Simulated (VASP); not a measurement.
# EuAlSi (P-6m2) in VASP: notebook

The runs below take EuAlSi through single point, with PBEsol+U.

Program: VASP 6.6.1. These are calculated values, not measurements. Logs are shortened: lines on timing, memory, paths and dates and some standing lists are left out, and cuts for length are marked.

## 1. The cell of the first run

Symmetry: P-6m2, No. 187, hexagonal system. Conventional cell: a = 4.215 Å, b = 4.215 Å, c = 4.487 Å, α = 90.00°, β = 90.00°, γ = 120.00°. Within 4.5 Å of Eu (site symmetry -6m2) lie 6 Al at 3.31 Å and 6 Si at 3.31 Å and 8 Eu at 4.22 to 4.49 Å. Al (site symmetry -6m2) has 3 Si at 2.43 Å and 6 Eu at 3.31 Å within 3.4 Å. Si (site symmetry -6m2) has 3 Al at 2.43 Å and 6 Eu at 3.31 Å within 3.4 Å.

## 2. Single point, PBEsol+U, collinear spin, ferromagnetic start

INCAR

```
ALGO = Normal ; EDIFF = 1E-6
ENCUT = 600 ; GGA = PS
GGA_COMPAT = F ; ISIF = 2
ISMEAR = 0 ; ISPIN = 2
LASPH = T ; LCHARG = F
LDAU = T ; LDAUJ = 0 0 0
LDAUL = 3 -1 -1 ; LDAUPRINT = 1
LDAUTYPE = 2 ; LDAUU = 8 0 0
LMAXMIX = 6 ; LORBIT = 11
LREAL = F ; LWAVE = F
MAGMOM = 7 0 0 ; NBANDS = 23
NELM = 200 ; PREC = Accurate
SIGMA = 0.1
```

KPOINTS

```
k-points
0
Gamma
  6 6 4
```

POSCAR

```
EuAlSi
1.0
    4.2152987510      0.0000000000      0.0000000000
   -2.1076493750      3.6505558030      0.0000000000
    0.0000000000      0.0000000000      4.4866801700
Eu Al Si
1 1 1
Direct
    0.0000000000      0.0000000000      0.0000000000
    0.6666666700      0.3333333300      0.5000000000
    0.3333333300      0.6666666700      0.5000000000
```

Potentials or basis: VASP PAW PBE potentials, release 64 (Eu, Al, Si).

On the command line:

```
> cat potpaw_PBE.64/Eu/POTCAR potpaw_PBE.64/Al/POTCAR potpaw_PBE.64/Si/POTCAR > POTCAR
> mpirun -np 1 vasp_std > vasp.out
```

OUTCAR:

```text
EDIFF = 1E-6
   ENCUT = 600
   GGA = PS
   ISIF = 2
   ISMEAR = 0
   ISPIN = 2
   LASPH = T
   LORBIT = 11
   LREAL = F
   NELM = 200
   PREC = Accurate

 ion  position               nearest neighbor table
   1  0.000  0.000  0.000-   2 3.31   3 3.31   2 3.31   3 3.31   3 3.31   3 3.31   2 3.31   2 3.31
                             2 3.31   2 3.31   3 3.31   3 3.31
   2  0.667  0.333  0.500-   3 2.43   3 2.43   3 2.43   1 3.31   1 3.31   1 3.31   1 3.31   1 3.31
                             1 3.31
   3  0.333  0.667  0.500-   2 2.43   2 2.43   2 2.43   1 3.31   1 3.31   1 3.31   1 3.31   1 3.31
                             1 3.31

  LATTYP: Found a hexagonal cell.
 ALAT       =     4.2152987510
 C/A-ratio  =     1.0643801152

  Lattice vectors:

 A1 = (   4.2152987510,   0.0000000000,   0.0000000000)
 A2 = (  -2.1076493750,   3.6505558030,   0.0000000000)
 A3 = (   0.0000000000,   0.0000000000,   4.4866801700)

Analysis of symmetry for initial positions (statically):
=====================================================================
 Subroutine PRICEL returns:
 Original cell was already a primitive cell.

 Routine SETGRP: Setting up the symmetry group for a
 hexagonal supercell.

 Subroutine GETGRP returns: Found 12 space group operations
 (whereof 12 operations were pure point group operations)
 out of a pool of 24 trial point group operations.

The static configuration has the point symmetry D_3h.

Analysis of symmetry for dynamics (positions and initial velocities):
=====================================================================
 Subroutine PRICEL returns:
 Original cell was already a primitive cell.

 Routine SETGRP: Setting up the symmetry group for a
 hexagonal supercell.

 Subroutine GETGRP returns: Found 12 space group operations
 (whereof 12 operations were pure point group operations)
 out of a pool of 24 trial point group operations.

The dynamic configuration has the point symmetry D_3h.

Analysis of structural, dynamic, and magnetic symmetry:
=====================================================================
 Subroutine PRICEL returns:
 Original cell was already a primitive cell.

 Routine SETGRP: Setting up the symmetry group for a
 hexagonal supercell.

 Subroutine GETGRP returns: Found 12 space group operations
 (whereof 12 operations were pure point group operations)
 out of a pool of 24 trial point group operations.

The overall configuration has the point symmetry D_3h.

 Subroutine INISYM returns: Found 12 space group operations
 (whereof 12 operations are pure point group operations),
 and found     1 'primitive' translations

----------------------------------------------------------------------------------------

                                     Primitive cell

  volume of cell :      69.0419

[... 136 lines left out ...]
 -0.0000  0.9691 -0.0000 -0.0000  0.0000 -0.0000 -0.0000
  0.0000 -0.0000  0.9734 -0.0000  0.0000  0.0000  0.0000
 -0.0000 -0.0000 -0.0000  0.9741  0.0000  0.0000  0.0000
 -0.0000  0.0000  0.0000  0.0000  0.9734 -0.0000  0.0000
  0.0000 -0.0000  0.0000  0.0000 -0.0000  0.9691  0.0000
 -0.0000 -0.0000  0.0000  0.0000  0.0000  0.0000  0.9767

spin component  2

  0.0003 -0.0000  0.0000 -0.0000 -0.0000 -0.0000  0.0000
 -0.0000  0.0010  0.0000 -0.0000  0.0000  0.0000  0.0000
  0.0000  0.0000  0.0007  0.0000  0.0000  0.0000  0.0000
 -0.0000 -0.0000  0.0000  0.0007 -0.0000  0.0000 -0.0000
 -0.0000  0.0000  0.0000 -0.0000  0.0007 -0.0000  0.0000
 -0.0000  0.0000  0.0000  0.0000 -0.0000  0.0010 -0.0000
  0.0000  0.0000  0.0000 -0.0000  0.0000 -0.0000  0.0003

 occupancies and eigenvectors

  o =  0.0003  v =  0.0000  0.0000  0.0000  0.0000  0.0000  0.0000  0.0000  0.0000  0.0000  0.0000  0.0000  0.0000 -0.0000 -1.0000      0.0000  0.0000  0.0000  0.0000  0.0000  0.0000  0.0000  0.0000  0.0000  0.0000  0.0000  0.0000  0.0000  0.0000
  o =  0.0003  v =  0.0000  0.0000  0.0000  0.0000  0.0000  0.0000  0.0000  1.0000  0.0000 -0.0000  0.0000  0.0000  0.0000  0.0000      0.0000  0.0000  0.0000  0.0000  0.0000  0.0000  0.0000  0.0000  0.0000  0.0000  0.0000  0.0000  0.0000  0.0000
  o =  0.0007  v =  0.0000  0.0000  0.0000  0.0000  0.0000  0.0000  0.0000  0.0000 -0.0000  0.0000 -1.0000 -0.0000  0.0000 -0.0000      0.0000  0.0000  0.0000  0.0000  0.0000  0.0000  0.0000  0.0000  0.0000  0.0000  0.0000  0.0000  0.0000  0.0000
  o =  0.0007  v =  0.0000  0.0000  0.0000  0.0000  0.0000  0.0000  0.0000 -0.0000 -0.0000 -0.6385 -0.0000  0.7696  0.0000 -0.0000      0.0000  0.0000  0.0000  0.0000  0.0000  0.0000  0.0000  0.0000  0.0000  0.0000  0.0000  0.0000  0.0000  0.0000
  o =  0.0007  v =  0.0000  0.0000  0.0000  0.0000  0.0000  0.0000  0.0000  0.0000  0.0000 -0.7696 -0.0000 -0.6385  0.0000 -0.0000      0.0000  0.0000  0.0000  0.0000  0.0000  0.0000  0.0000  0.0000  0.0000  0.0000  0.0000  0.0000  0.0000  0.0000
  o =  0.0010  v =  0.0000  0.0000  0.0000  0.0000  0.0000  0.0000  0.0000  0.0000  0.1846 -0.0000 -0.0000  0.0000 -0.9828  0.0000      0.0000  0.0000  0.0000  0.0000  0.0000  0.0000  0.0000  0.0000  0.0000  0.0000  0.0000  0.0000  0.0000  0.0000
  o =  0.0010  v =  0.0000  0.0000  0.0000  0.0000  0.0000  0.0000  0.0000  0.0000 -0.9828 -0.0000  0.0000 -0.0000 -0.1846 -0.0000      0.0000  0.0000  0.0000  0.0000  0.0000  0.0000  0.0000  0.0000  0.0000  0.0000  0.0000  0.0000  0.0000  0.0000
  o =  0.9691  v =  0.0000 -0.3508 -0.0000 -0.0000  0.0000 -0.9365  0.0000  0.0000  0.0000  0.0000  0.0000  0.0000  0.0000  0.0000      0.0000  0.0000  0.0000  0.0000  0.0000  0.0000  0.0000  0.0000  0.0000  0.0000  0.0000  0.0000  0.0000  0.0000
  o =  0.9691  v =  0.0000  0.9365 -0.0000  0.0000 -0.0000 -0.3508 -0.0000  0.0000  0.0000  0.0000  0.0000  0.0000  0.0000  0.0000      0.0000  0.0000  0.0000  0.0000  0.0000  0.0000  0.0000  0.0000  0.0000  0.0000  0.0000  0.0000  0.0000  0.0000
  o =  0.9733  v = -1.0000  0.0000  0.0000  0.0000 -0.0000 -0.0000 -0.0000  0.0000  0.0000  0.0000  0.0000  0.0000  0.0000  0.0000      0.0000  0.0000  0.0000  0.0000  0.0000  0.0000  0.0000  0.0000  0.0000  0.0000  0.0000  0.0000  0.0000  0.0000
  o =  0.9734  v = -0.0000  0.0000 -0.6391  0.0000  0.7692  0.0000  0.0000  0.0000  0.0000  0.0000  0.0000  0.0000  0.0000  0.0000      0.0000  0.0000  0.0000  0.0000  0.0000  0.0000  0.0000  0.0000  0.0000  0.0000  0.0000  0.0000  0.0000  0.0000
  o =  0.9734  v = -0.0000  0.0000  0.7692 -0.0000  0.6391 -0.0000 -0.0000  0.0000  0.0000  0.0000  0.0000  0.0000  0.0000  0.0000      0.0000  0.0000  0.0000  0.0000  0.0000  0.0000  0.0000  0.0000  0.0000  0.0000  0.0000  0.0000  0.0000  0.0000
  o =  0.9741  v = -0.0000 -0.0000  0.0000  1.0000  0.0000  0.0000  0.0000  0.0000  0.0000  0.0000  0.0000  0.0000  0.0000  0.0000      0.0000  0.0000  0.0000  0.0000  0.0000  0.0000  0.0000  0.0000  0.0000  0.0000  0.0000  0.0000  0.0000  0.0000
  o =  0.9767  v =  0.0000 -0.0000 -0.0000  0.0000 -0.0000 -0.0000 -1.0000  0.0000  0.0000  0.0000  0.0000  0.0000  0.0000  0.0000      0.0000  0.0000  0.0000  0.0000  0.0000  0.0000  0.0000  0.0000  0.0000  0.0000  0.0000  0.0000  0.0000  0.0000

 number of electron      23.9999998 magnetization       7.2413606

 Free energy of the ion-electron system (eV)
  ---------------------------------------------------
  ext. energy  EPLUGINS =         0.00000000
  ---------------------------------------------------
  free energy    TOTEN  =       -21.99736710 eV

  energy without entropy =      -21.98807062  energy(sigma->0) =      -21.99271886

 E-fermi :   4.6096     XC(G=0):  -9.9576

 val. band max:        4.6026097989   @ k =   0.3333   0.1667   0.2500
 cond. band min:       4.6131546788   @ k =   0.3333   0.0000   0.5000
 fundamental gap:      0.0105448799
 Fermi energy:         4.6096488408

 spin component 1

 k-point     1 :       0.0000    0.0000    0.0000
  band No.  band energies     occupation
      1     -35.1178      1.00000
      2     -14.1776      1.00000
      3     -14.0120      1.00000
      4     -14.0120      1.00000
      5      -5.1526      1.00000
      6       2.6247      1.00000
[... 535 lines left out ...]
     22      10.2615      0.00000
     23      10.4470      0.00000
 Fermi energy:         4.6096488408

 spin component 2

 k-point     1 :       0.0000    0.0000    0.0000
  band No.  band energies     occupation
      1     -31.9868      1.00000
      2     -11.9233      1.00000
      3     -11.7087      1.00000
      4     -11.7087      1.00000
      5      -5.0603      1.00000
      6       3.2950      1.00000
[... 535 lines left out ...]
     22      15.0841      0.00000
     23      15.2129      0.00000

------------------------ aborting loop because EDIFF is reached ----------------------------------------

  FORCE on cell =-STRESS in cart. coord.  units (eV):
  Direction    XX          YY          ZZ          XY          YZ          ZX
  --------------------------------------------------------------------------------------
  -------------------------------------------------------------------------------------
  Total        0.1217558      0.1217558      0.2175616      0.0000000      0.0000000      0.0000000
  in kB        2.8254510      2.8254510      5.0487103      0.0000000      0.0000000      0.0000000
  external PRESSURE =       3.5665374 kB  Pullay stress =       0.0000000 kB

 VOLUME and BASIS-vectors are now :
 -----------------------------------------------------------------------------
  energy-cutoff  :      600.00
  volume of cell :       69.04
      direct lattice vectors                 reciprocal lattice vectors
     4.215298751  0.000000000  0.000000000     0.237231110  0.136965445  0.000000000
    -2.107649375  3.650555803  0.000000000     0.000000000  0.273930890  0.000000000
     0.000000000  0.000000000  4.486680170     0.000000000  0.000000000  0.222881944

 POSITION                                       TOTAL-FORCE (eV/Angst)
 -----------------------------------------------------------------------------------
      0.00000      0.00000      0.00000        -0.000000      0.000000      0.000000
      2.10765      1.21685      2.24334         0.000000     -0.000000      0.000000
     -0.00000      2.43370      2.24334        -0.000000      0.000000      0.000000
 -----------------------------------------------------------------------------------
    total drift:                                0.000002     -0.000001     -0.000000

  FREE ENERGIE OF THE ION-ELECTRON SYSTEM (eV)
  ---------------------------------------------------
  free  energy   TOTEN  =       -21.9973670992 eV

  energy  without entropy=      -21.9880706204  energy(sigma->0) =      -21.99271886

 total charge

# of ion       s       p       d       f       tot
--------------------------------------------------
    1        2.029   5.742   0.316   6.806  14.894
    2        0.416   0.411   0.000   0.000   0.828
    3        0.752   0.932   0.000   0.000   1.684
--------------------------------------------------
tot          3.198   7.085   0.316   6.806  17.406

 magnetization (x)

# of ion       s       p       d       f       tot
--------------------------------------------------
    1       -0.011  -0.099   0.084   6.798   6.771
    2       -0.003   0.006   0.000   0.000   0.003
    3       -0.006  -0.017   0.000   0.000  -0.023
--------------------------------------------------
tot         -0.020  -0.110   0.084   6.798   6.752
```

Wall time 1.8 min (1 thread of Intel Xeon 8259CL, shared host); peak memory 0.29 GiB.

Results:

```yaml
Free_energy: -21.9974 eV
Pressure: 0.4 GPa
Net_moment: 7.24 μB per cell
Site_moments: Eu +6.77; Al +0.00; Si -0.02 μB
Valence_electrons_inside_the_program's_atomic_spheres: Eu 14.89; Al 0.83; Si 1.68
```

Stress tensor (GPa, compression positive):
```
0.28 0.00 0.00
0.00 0.28 0.00
0.00 0.00 0.50
```

Eigenvalues of the final occupation matrices:
| site | spin | trace | eigenvalues |
| --- | --- | --- | --- |
| site 1 f | 1 | 6.81 | 0.97 0.97 0.97 0.97 0.97 0.97 0.98 |
| site 1 f | 2 | 0.00 | 0.00 0.00 0.00 0.00 0.00 0.00 0.00 |

Caveat: the PAW data sets were made with another functional, which shifts forces and pressure a little; spin-orbit coupling is left out, which moves the levels of the heavy elements. The state reached can hang on the start; a lower one may exist.

## 3. Single point, PBEsol+U, collinear spin, ferromagnetic start

This run uses another cell than the first one, of 22.92 Å³/atom.

INCAR

```
SYSTEM = EuAlSi
PREC = Accurate ; ENCUT = 600
EDIFF = 1E-6 ; ISMEAR = 0
SIGMA = 0.1 ; LREAL = .False.
LASPH = .True. ; NELM = 200
ALGO = Normal ; ISIF = 2
LWAVE = .False. ; LCHARG = .True.
ISPIN = 2 ; MAGMOM = 7.66 0 0
LORBIT = 11 ; LMAXMIX = 6
LDAU = .True. ; LDAUTYPE = 2
LDAUL = 3 -1 -1 ; LDAUU = 8 0 0
LDAUJ = 0 0 0 ; LDAUPRINT = 1
GGA = PS ; LELF = .True.
LVHAR = .True. ; NBANDS = 23
GGA_COMPAT = .False.
```

KPOINTS

```
regular mesh
0
Gamma
  12 12 10
  0 0 0
```

POSCAR

```
EuAlSi
1.0
    4.2216536226     -0.0000000003      0.0000000000
   -2.1108268111      3.6560592833      0.0000000000
    0.0000000000      0.0000000000      4.4554448729
Eu Al Si
1 1 1
Direct
    0.0000000000      0.0000000000      0.0000000000
    0.6666666667      0.3333333333      0.5000000000
    0.3333333333      0.6666666667      0.5000000000
```

Potentials or basis: VASP PAW PBE potentials, release 64 (Eu, Al, Si).

On the command line:

```
> cat potpaw_PBE.64/Eu/POTCAR potpaw_PBE.64/Al/POTCAR potpaw_PBE.64/Si/POTCAR > POTCAR
> mpirun -np 1 vasp_std > vasp.out
```

OUTCAR:

```text
SYSTEM = EuAlSi
   PREC = Accurate
   ENCUT = 600
   EDIFF = 1E-6
   ISMEAR = 0
   LREAL = .False.
   LASPH = .True.
   NELM = 200
   ISIF = 2
   ISPIN = 2
   LORBIT = 11
   GGA = PS

 ion  position               nearest neighbor table
   1  0.000  0.000  0.000-   2 3.30   3 3.30   2 3.30   3 3.30   2 3.30   2 3.30   3 3.30   3 3.30
                             2 3.30   2 3.30   3 3.30   3 3.30
   2  0.667  0.333  0.500-   3 2.44   3 2.44   3 2.44   1 3.30   1 3.30   1 3.30   1 3.30   1 3.30
                             1 3.30
   3  0.333  0.667  0.500-   2 2.44   2 2.44   2 2.44   1 3.30   1 3.30   1 3.30   1 3.30   1 3.30
                             1 3.30

  LATTYP: Found a hexagonal cell.
 ALAT       =     4.2216536226
 C/A-ratio  =     1.0553790697

  Lattice vectors:

 A1 = (   4.2216536226,  -0.0000000003,   0.0000000000)
 A2 = (  -2.1108268111,   3.6560592833,   0.0000000000)
 A3 = (   0.0000000000,   0.0000000000,   4.4554448729)
[... 248 lines left out ...]
      1     -35.0765      1.00000
      2     -14.1418      1.00000
      3     -13.9701      1.00000
      4     -13.9701      1.00000
      5      -5.1319      1.00000
      6       2.6729      1.00000
[... 1241 lines left out ...]
     22      15.2432      0.00000
     23      15.3110      0.00000

 [... further k-points ...]
[... 5 lines left out ...]
  --------------------------------------------------------------------------------------
  -------------------------------------------------------------------------------------
  Total        0.1721168      0.1721168      0.2274147     -0.0000000     -0.0000000      0.0000000
  in kB        4.0100234      4.0100234      5.2983689     -0.0000000     -0.0000000      0.0000000
  external PRESSURE =       4.4394719 kB  Pullay stress =       0.0000000 kB

 VOLUME and BASIS-vectors are now :
 -----------------------------------------------------------------------------
  energy-cutoff  :      600.00
  volume of cell :       68.77
      direct lattice vectors                 reciprocal lattice vectors
     4.221653623 -0.000000000  0.000000000     0.236874005  0.136759270  0.000000000
    -2.110826811  3.656059283  0.000000000     0.000000000  0.273518541  0.000000000
     0.000000000  0.000000000  4.455444873     0.000000000  0.000000000  0.224444478

 POSITION                                       TOTAL-FORCE (eV/Angst)
 -----------------------------------------------------------------------------------
      0.00000      0.00000      0.00000        -0.000000     -0.000000      0.000000
      2.11083      1.21869      2.22772        -0.000000     -0.000000      0.000000
     -0.00000      2.43737      2.22772         0.000000      0.000000      0.000000
 -----------------------------------------------------------------------------------
    total drift:                                0.000000     -0.000000      0.000000

  FREE ENERGIE OF THE ION-ELECTRON SYSTEM (eV)
  ---------------------------------------------------
  free  energy   TOTEN  =       -21.9929438632 eV

  energy  without entropy=      -21.9863572847  energy(sigma->0) =      -21.98965057

 total charge

# of ion       s       p       d       f       tot
--------------------------------------------------
    1        2.030   5.742   0.318   6.805  14.895
    2        0.417   0.410   0.000   0.000   0.827
    3        0.753   0.930   0.000   0.000   1.683
--------------------------------------------------
tot          3.200   7.083   0.318   6.805  17.406

 magnetization (x)

# of ion       s       p       d       f       tot
--------------------------------------------------
    1       -0.012  -0.100   0.082   6.796   6.766
    2       -0.003   0.005   0.000   0.000   0.002
    3       -0.006  -0.016   0.000   0.000  -0.022
--------------------------------------------------
tot         -0.020  -0.111   0.082   6.796   6.747
```

Wall time 9.2 min (1 thread of Intel Xeon 8259CL, shared host); peak memory 0.54 GiB.

Results:

```
Free energy                                           : -21.9929 eV
Pressure                                              : 0.4 GPa
Net moment                                            : 7.21 μB per cell
Site moments                                          : Eu +6.77; Al +0.00; Si -0.02 μB
Valence electrons inside the program's atomic spheres : Eu 14.89; Al 0.83; Si 1.68
```

Eigenvalues of the final occupation matrices:
```csv
site,spin,trace,eigenvalues
site 1 f,1,6.81,0.97 0.97 0.97 0.97 0.97 0.97 0.98
site 1 f,2,0.00,0.00 0.00 0.00 0.00 0.00 0.00 0.00
```

Caveat: the PAW data sets were made with another functional, which shifts forces and pressure a little; spin-orbit coupling is left out, which moves the levels of the heavy elements. The state reached can hang on the start; a lower one may exist.
